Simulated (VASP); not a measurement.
**TePdSe: equation of state with PBEsol**

TePdSe:

```
Te Pd Se
1.0
     3.92744    0.00000    0.00000
    -1.96372    3.40126    0.00000
     0.00000    0.00000    5.02889
Te Pd Se
1 1 1
Direct
  0.00000 0.00000 0.73055
  0.33333 0.66667 0.00891
  0.66667 0.33333 0.26054
```

The cell comes from a database or a generator and needn't be the stable form of this composition.

- Program: VASP 6.6.1
- Task: equation of state
- Functional: PBEsol
- Potentials or basis: VASP PAW PBE potentials, release 64 (Te, Pd, Se)
- Cutoff: 520 eV
- k mesh: 8 × 8 × 5
- Occupations: fermi-dirac, width 0.05 eV
- Spin: no spin polarisation
- Ladder: free
- Further INCAR settings: ALGO = Normal; EDIFF = 1e-07; NBANDS = 18

```
Equilibrium volume                        : 21.71 Å³/atom
Bulk modulus at fixed shape and positions : 105 GPa
Pressure derivative of the bulk modulus   : 5.0
```

Energy against volume, from the lowest point:
```
volume (Å³/atom)  energy (meV/atom)
          21.049               6.37
          21.497               0.00
          21.945               0.04
          22.392               5.76
          22.840              16.50
          23.288              31.66
          23.736              50.73
```

All runs of the series together: 6.1 min on 1 thread of Intel(R) Xeon(R) Platinum 8259CL CPU @ 2.50GHz (Skylake/Cascade Lake) (shared host).

Caveat: the cell was scaled at fixed shape and fractional positions, which overstates the stiffness of a crystal with free parameters, most of all of layers and chains; the PAW data sets were made with another functional, which shifts forces and pressure a little. Spin-orbit coupling is left out, which matters for the levels of Te.
